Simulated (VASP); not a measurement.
# SrHI (P4/nmm) in VASP: single point with r2SCAN

Aim: the single point of SrHI with r2SCAN.

Program: VASP 6.6.1. These are calculated values, not measurements. Logs are shortened: lines on timing, memory, paths and dates and some standing lists are left out, and cuts for length are marked.

**1. The cell of the first run**

Symmetry: P4/nmm, No. 129, tetragonal system. Conventional cell: a = 4.378 Å, b = 4.378 Å, c = 8.463 Å, α = 90.00°, β = 90.00°, γ = 90.00°. Within 3.6 Å of Sr (site symmetry 4mm) lie 4 H at 2.77 Å and 4 I at 3.21 Å. Within 3.6 Å of H (site symmetry -4m2) lie 4 Sr at 2.77 Å and 4 H at 3.10 Å and 4 I at 3.35 Å. I (site symmetry 4mm) has 6 Sr at 3.21 to 4.23 Å and 4 H at 3.35 Å and 4 I at 4.38 Å within 4.4 Å.

**2. Single point, r2SCAN**

POSCAR

```
SrHI
1.0
    4.3775760000      0.0000000000      0.0000000000
    0.0000000000      4.3775760000      0.0000000000
    0.0000000000      0.0000000000      8.4627120000
Sr H I
2 2 2
Direct
    0.0000000000      0.5000000000      0.2000000000
    0.5000000000      0.0000000000      0.8000000000
    0.0000000000      0.0000000000      0.0000000000
    0.5000000000      0.5000000000      0.0000000000
    0.0000000000      0.5000000000      0.7000000000
    0.5000000000      0.0000000000      0.3000000000
```

INCAR.step1

```
PREC = Accurate
ENCUT = 520
ISMEAR = -1
SIGMA = 0.1
LREAL = False
LASPH = True
NELM = 80
NBANDS = 27
GGA = PE
ALGO = Normal
EDIFF = 1E-4
LWAVE = True
LCHARG = False
```

INCAR.step2

```
PREC = Accurate
ENCUT = 520
EDIFF = 1E-6
ISMEAR = -1
SIGMA = 0.1
LREAL = False
LASPH = True
NELM = 80
ALGO = Normal
ISIF = 2
LWAVE = False
LCHARG = True
METAGGA = R2SCAN
LMIXTAU = True
LELF = True
LVHAR = True
NBANDS = 27
ISTART = 1
```

KPOINTS

```
Automatic mesh
0
Gamma
  6 6 3
```

Potentials or basis: VASP PAW PBE potentials, release 64 (Sr_sv, H, I).

The run is started by

```console
cat potpaw_PBE.64/Sr_sv/POTCAR potpaw_PBE.64/H/POTCAR potpaw_PBE.64/I/POTCAR > POTCAR
cp INCAR.step1 INCAR
mpirun -np 1 vasp_std > vasp.out
cp INCAR.step2 INCAR
mpirun -np 1 vasp_std > vasp.out
```

OUTCAR:

```text
PREC = Accurate
   ENCUT = 520
   EDIFF = 1E-6
   ISMEAR = -1
   LREAL = False
   LASPH = True
   NELM = 80
   ISIF = 2
   METAGGA = R2SCAN
   ISTART = 1

 ion  position               nearest neighbor table
   1  0.000  0.500  0.200-   3 2.77   4 2.77   3 2.77   4 2.77   6 3.21   6 3.21   6 3.21   6 3.21
                             5 4.23   5 4.23   2 4.59   2 4.59   2 4.59   2 4.59
   2  0.500  0.000  0.800-   3 2.77   4 2.77   4 2.77   3 2.77   5 3.21   5 3.21   5 3.21   5 3.21
                             6 4.23   6 4.23   1 4.59   1 4.59   1 4.59   1 4.59
   3  0.000  0.000  0.000-   1 2.77   2 2.77   1 2.77   2 2.77
   4  0.500  0.500  0.000-   1 2.77   2 2.77   2 2.77   1 2.77
   5  0.000  0.500  0.700-   2 3.21   2 3.21   2 3.21   2 3.21   1 4.23   1 4.23
   6  0.500  0.000  0.300-   1 3.21   1 3.21   1 3.21   1 3.21   2 4.23   2 4.23

  LATTYP: Found a simple tetragonal cell.
 ALAT       =     4.3775760000
 C/A-ratio  =     1.9331959057

  Lattice vectors:

 A1 = (   4.3775760000,   0.0000000000,   0.0000000000)
 A2 = (   0.0000000000,   4.3775760000,   0.0000000000)
 A3 = (   0.0000000000,   0.0000000000,   8.4627120000)

Analysis of symmetry for initial positions (statically):
=====================================================================
 Subroutine PRICEL returns:
 Original cell was already a primitive cell.

 Routine SETGRP: Setting up the symmetry group for a
 simple tetragonal supercell.

 Subroutine GETGRP returns: Found 16 space group operations
 (whereof  8 operations were pure point group operations)
 out of a pool of 16 trial point group operations.

The static configuration has the point symmetry D_2d.
 The point group associated with its full space group is D_4h.

Analysis of symmetry for dynamics (positions and initial velocities):
=====================================================================
 Subroutine PRICEL returns:
 Original cell was already a primitive cell.

 Routine SETGRP: Setting up the symmetry group for a
 simple tetragonal supercell.

 Subroutine GETGRP returns: Found 16 space group operations
 (whereof  8 operations were pure point group operations)
 out of a pool of 16 trial point group operations.

The dynamic configuration has the point symmetry D_2d.
 The point group associated with its full space group is D_4h.

 Subroutine INISYM returns: Found 16 space group operations
 (whereof  8 operations are pure point group operations),
 and found     1 'primitive' translations

[... 91 lines left out ...]
   ISPIN  =      1    spin polarized calculation?
   LNONCOLLINEAR =      F non collinear calculations
   LSORBIT =      F    spin-orbit coupling
   LASPH  =      T    aspherical Exc in radial PAW
   ENCUT  =  520.0 eV  38.22 Ry    6.18 a.u.   8.14  8.14 15.74*2*pi/ulx,y,z
   NELM   =     80;   NELMIN=  2; NELMDL=  0     # of ELM steps
   EDIFF  = 0.1E-05   stopping-criterion for ELM
   LREAL  =      F    real-space projection
[... 7 lines left out ...]
   TEBEG  =    0.0;   TEEND  =   0.0 temperature during run
   PSTRESS=    0.0 pullay stress
   NELECT =      36.0000    total number of electrons
   NUPDOWN=      -1.0000    fix difference up-down
   EMIN   =  10.00;   EMAX   =-10.00  energy-range for DOS
   EFERMI =   0.00;   METHOD = LEGACY
   ISMEAR =    -1;   SIGMA  =   0.10  broadening in eV -4-tet -1-fermi 0-gaus
   EFERMI_NEDOS =   21; number of points for ismear=-14 and -15
   IALGO  =     38    algorithm
   IMIX   =      4    mixing-type and parameters
     AMIX     =   0.40;   BMIX     =  1.00
     AMIX_MAG =   1.60;   BMIX_MAG =  1.00
  volume/ion in A,a.u.               =      27.03       182.40
  Fermi-wavevector in a.u.,A,eV,Ry     =   0.991250  1.873192 13.368775  0.982577
  Thomas-Fermi vector in A             =   2.122978
   LORBIT       =      0    0 simple, 1 ext, 2 COOP (PROOUT), +10 PAW based schemes
   METAGGA = R2SCAN    functional components
   LHFCALC =     F    Hartree Fock is set to
   AEXX    =    0.0000 exact exchange contribution
   IVDW    =     0    specifies the selected vdW correction
   LEPSILON=     F    determine dielectric tensor
   LRPA    =     F    only Hartree local field effects (RPA)
 non-spin polarized calculation
  energy-cutoff  :      520.00
  volume of cell :      162.17
 maximum number of plane-waves:      4408
 NGX is ok and might be reduce to    36
   NGX = 17   NGY = 17   NGZ = 31

 number of electron      35.9999998 magnetization

 Free energy of the ion-electron system (eV)
  ---------------------------------------------------
  ext. energy  EPLUGINS =         0.00000000
  ---------------------------------------------------
  free energy    TOTEN  =       -93.30036572 eV

  energy without entropy =      -93.30036506  energy(sigma->0) =      -93.30036539

 E-fermi :   3.5370     XC(G=0):  -8.7596

 val. band max:        2.0389486309   @ k =   0.1667   0.0000   0.3333
 cond. band min:       4.7507486512   @ k =   0.0000   0.0000   0.3333
 fundamental gap:      2.7118000204
 Fermi energy:         3.5370301475

 k-point     1 :       0.0000    0.0000    0.0000
  band No.  band energies     occupation
      1     -33.6488      2.00000
      2     -33.6453      2.00000
      3     -15.0821      2.00000
      4     -15.0311      2.00000
      5     -15.0311      2.00000
      6     -15.0244      2.00000
[... 589 lines left out ...]
     26       8.7515      0.00000
     27       9.4716      0.00000

------------------------ aborting loop because EDIFF is reached ----------------------------------------

  FORCE on cell =-STRESS in cart. coord.  units (eV):
  Direction    XX          YY          ZZ          XY          YZ          ZX
  --------------------------------------------------------------------------------------
  -------------------------------------------------------------------------------------
  Total        2.5617218      2.5617218     -2.1111597      0.0000000      0.0000000      0.0000000
  in kB       25.3084529     25.3084529    -20.8571381      0.0000000      0.0000000      0.0000000
  external PRESSURE =       9.9199226 kB  Pullay stress =       0.0000000 kB

 VOLUME and BASIS-vectors are now :
 -----------------------------------------------------------------------------
  energy-cutoff  :      520.00
  volume of cell :      162.17
      direct lattice vectors                 reciprocal lattice vectors
     4.377576000  0.000000000  0.000000000     0.228436925  0.000000000  0.000000000
     0.000000000  4.377576000  0.000000000     0.000000000  0.228436925  0.000000000
     0.000000000  0.000000000  8.462712000     0.000000000  0.000000000  0.118165430

 POSITION                                       TOTAL-FORCE (eV/Angst)
 -----------------------------------------------------------------------------------
      0.00000      2.18879      1.69254        -0.000000     -0.000000     -1.832769
      2.18879      0.00000      6.77017         0.000000     -0.000000      1.832769
      0.00000      0.00000      0.00000        -0.000000     -0.000000      0.000000
      2.18879      2.18879      0.00000        -0.000000      0.000000      0.000000
      0.00000      2.18879      5.92390        -0.000000      0.000000     -1.193301
      2.18879      0.00000      2.53881        -0.000000     -0.000000      1.193301
 -----------------------------------------------------------------------------------
    total drift:                                0.000000      0.000000      0.000000

  FREE ENERGIE OF THE ION-ELECTRON SYSTEM (eV)
  ---------------------------------------------------
  free  energy   TOTEN  =       -93.3003657201 eV

  energy  without entropy=      -93.3003650556  energy(sigma->0) =      -93.30036539
```

OUTCAR.step1:

```text
PREC = Accurate
   ENCUT = 520
   ISMEAR = -1
   LREAL = False
   LASPH = True
   NELM = 80
[... 833 lines left out ...]
      2.18879      2.18879      0.00000        -0.000000     -0.000000      0.000000
      0.00000      2.18879      5.92390        -0.000000      0.000000     -1.090812
      2.18879      0.00000      2.53881         0.000000     -0.000000      1.090812
 -----------------------------------------------------------------------------------
    total drift:                                0.000000      0.000000      0.000000

  FREE ENERGIE OF THE ION-ELECTRON SYSTEM (eV)
  ---------------------------------------------------
  free  energy   TOTEN  =       -19.0380721330 eV

  energy  without entropy=      -19.0380677849  energy(sigma->0) =      -19.03806996
```

Run time: 2 min. Hardware: 1 thread of Intel Xeon 6975P-C (Granite Rapids), shared host; peak memory 0.35 GiB.

What came out:

| Item | Value |
| --- | --- |
| Free energy | -93.3004 eV |
| Pressure | 1.0 GPa |
| Largest force | 1.833 eV/Å |
| Band gap on the k mesh | 2.71 eV (least direct gap 2.80 eV) |

Forces in eV/Å, atoms in the order of the input:
```
Sr   0.000  0.000 -1.833
Sr   0.000  0.000  1.833
H    0.000  0.000  0.000
H    0.000  0.000  0.000
I    0.000  0.000 -1.193
I    0.000  0.000  1.193
```

Caveat: the PAW data sets were made with another functional, which shifts forces and pressure a little; spin-orbit coupling is left out, which moves the levels of the heavy elements. A k mesh can miss the band edges.
